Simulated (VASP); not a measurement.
Here is a VASP 6.6.1 calculation.

Contents of INCAR:

```
SYSTEM = HfCo7
ALGO = Normal
EDIFF = 1E-7
ENCUT = 520
GGA = PE
ISIF = 2
ISMEAR = 0
ISPIN = 2
LASPH = .TRUE.
LCHARG = .FALSE.
LMAXMIX = 4
LORBIT = 11
LREAL = .FALSE.
LWAVE = .FALSE.
MAGMOM = 0 2 2 2 2 2 2 2
NBANDS = 50
NELM = 100
PREC = Accurate
SIGMA = 0.1
```

File KPOINTS:

```
k-points
0
G
  5 5 8
  0 0 0
```

Contents of POSCAR:

```
HfCo7
1.0
    3.6573040000     -3.6868560000      0.0000000000
    3.6573040000      3.6868560000      0.0000000000
    0.0000000000      0.0000000000      3.5614750000
Hf Co
1 7
Cartesian
    3.6573040000      0.0000000000      1.7807375000
    1.8286520000     -1.8434280000      1.7807375000
    1.8286520000      1.8434280000      1.7807375000
    3.6573040000      1.9815892417      0.0000000000
    3.6573040000     -1.9815892417      0.0000000000
    5.6114381002      0.0000000000      0.0000000000
    1.7031698998      0.0000000000      0.0000000000
    0.0000000000      0.0000000000      1.7807375000
```

Potentials or basis: VASP PAW PBE potentials, release 64 (Hf_pv, Co).

Launch:

```bash
$ cat potpaw_PBE.64/Hf_pv/POTCAR potpaw_PBE.64/Co/POTCAR > POTCAR
$ mpirun -np 1 vasp_std > vasp.out
```

Question: Estimate the pressure.

Answer: -0.9 GPa.

Question: Predict the largest force.

Answer: 0.077 eV/Å.

Forces on the atoms (eV/Å):
```
Hf   0.000  0.000  0.000
Co   0.000  0.000  0.000
Co   0.000  0.000  0.000
Co   0.000  0.000  0.000
Co   0.000  0.000  0.000
Co   0.077  0.000  0.000
Co  -0.077  0.000  0.000
Co   0.000  0.000  0.000
```

The run has no spin-orbit coupling, so splittings on Hf are missing.

Time and hardware: the PBE single point behind this (8 atoms in its input) needed 13 min of wall time on one MPI rank of Intel Xeon Platinum 8259CL (Skylake/Cascade Lake). The host was shared with other jobs, which can slow a run.
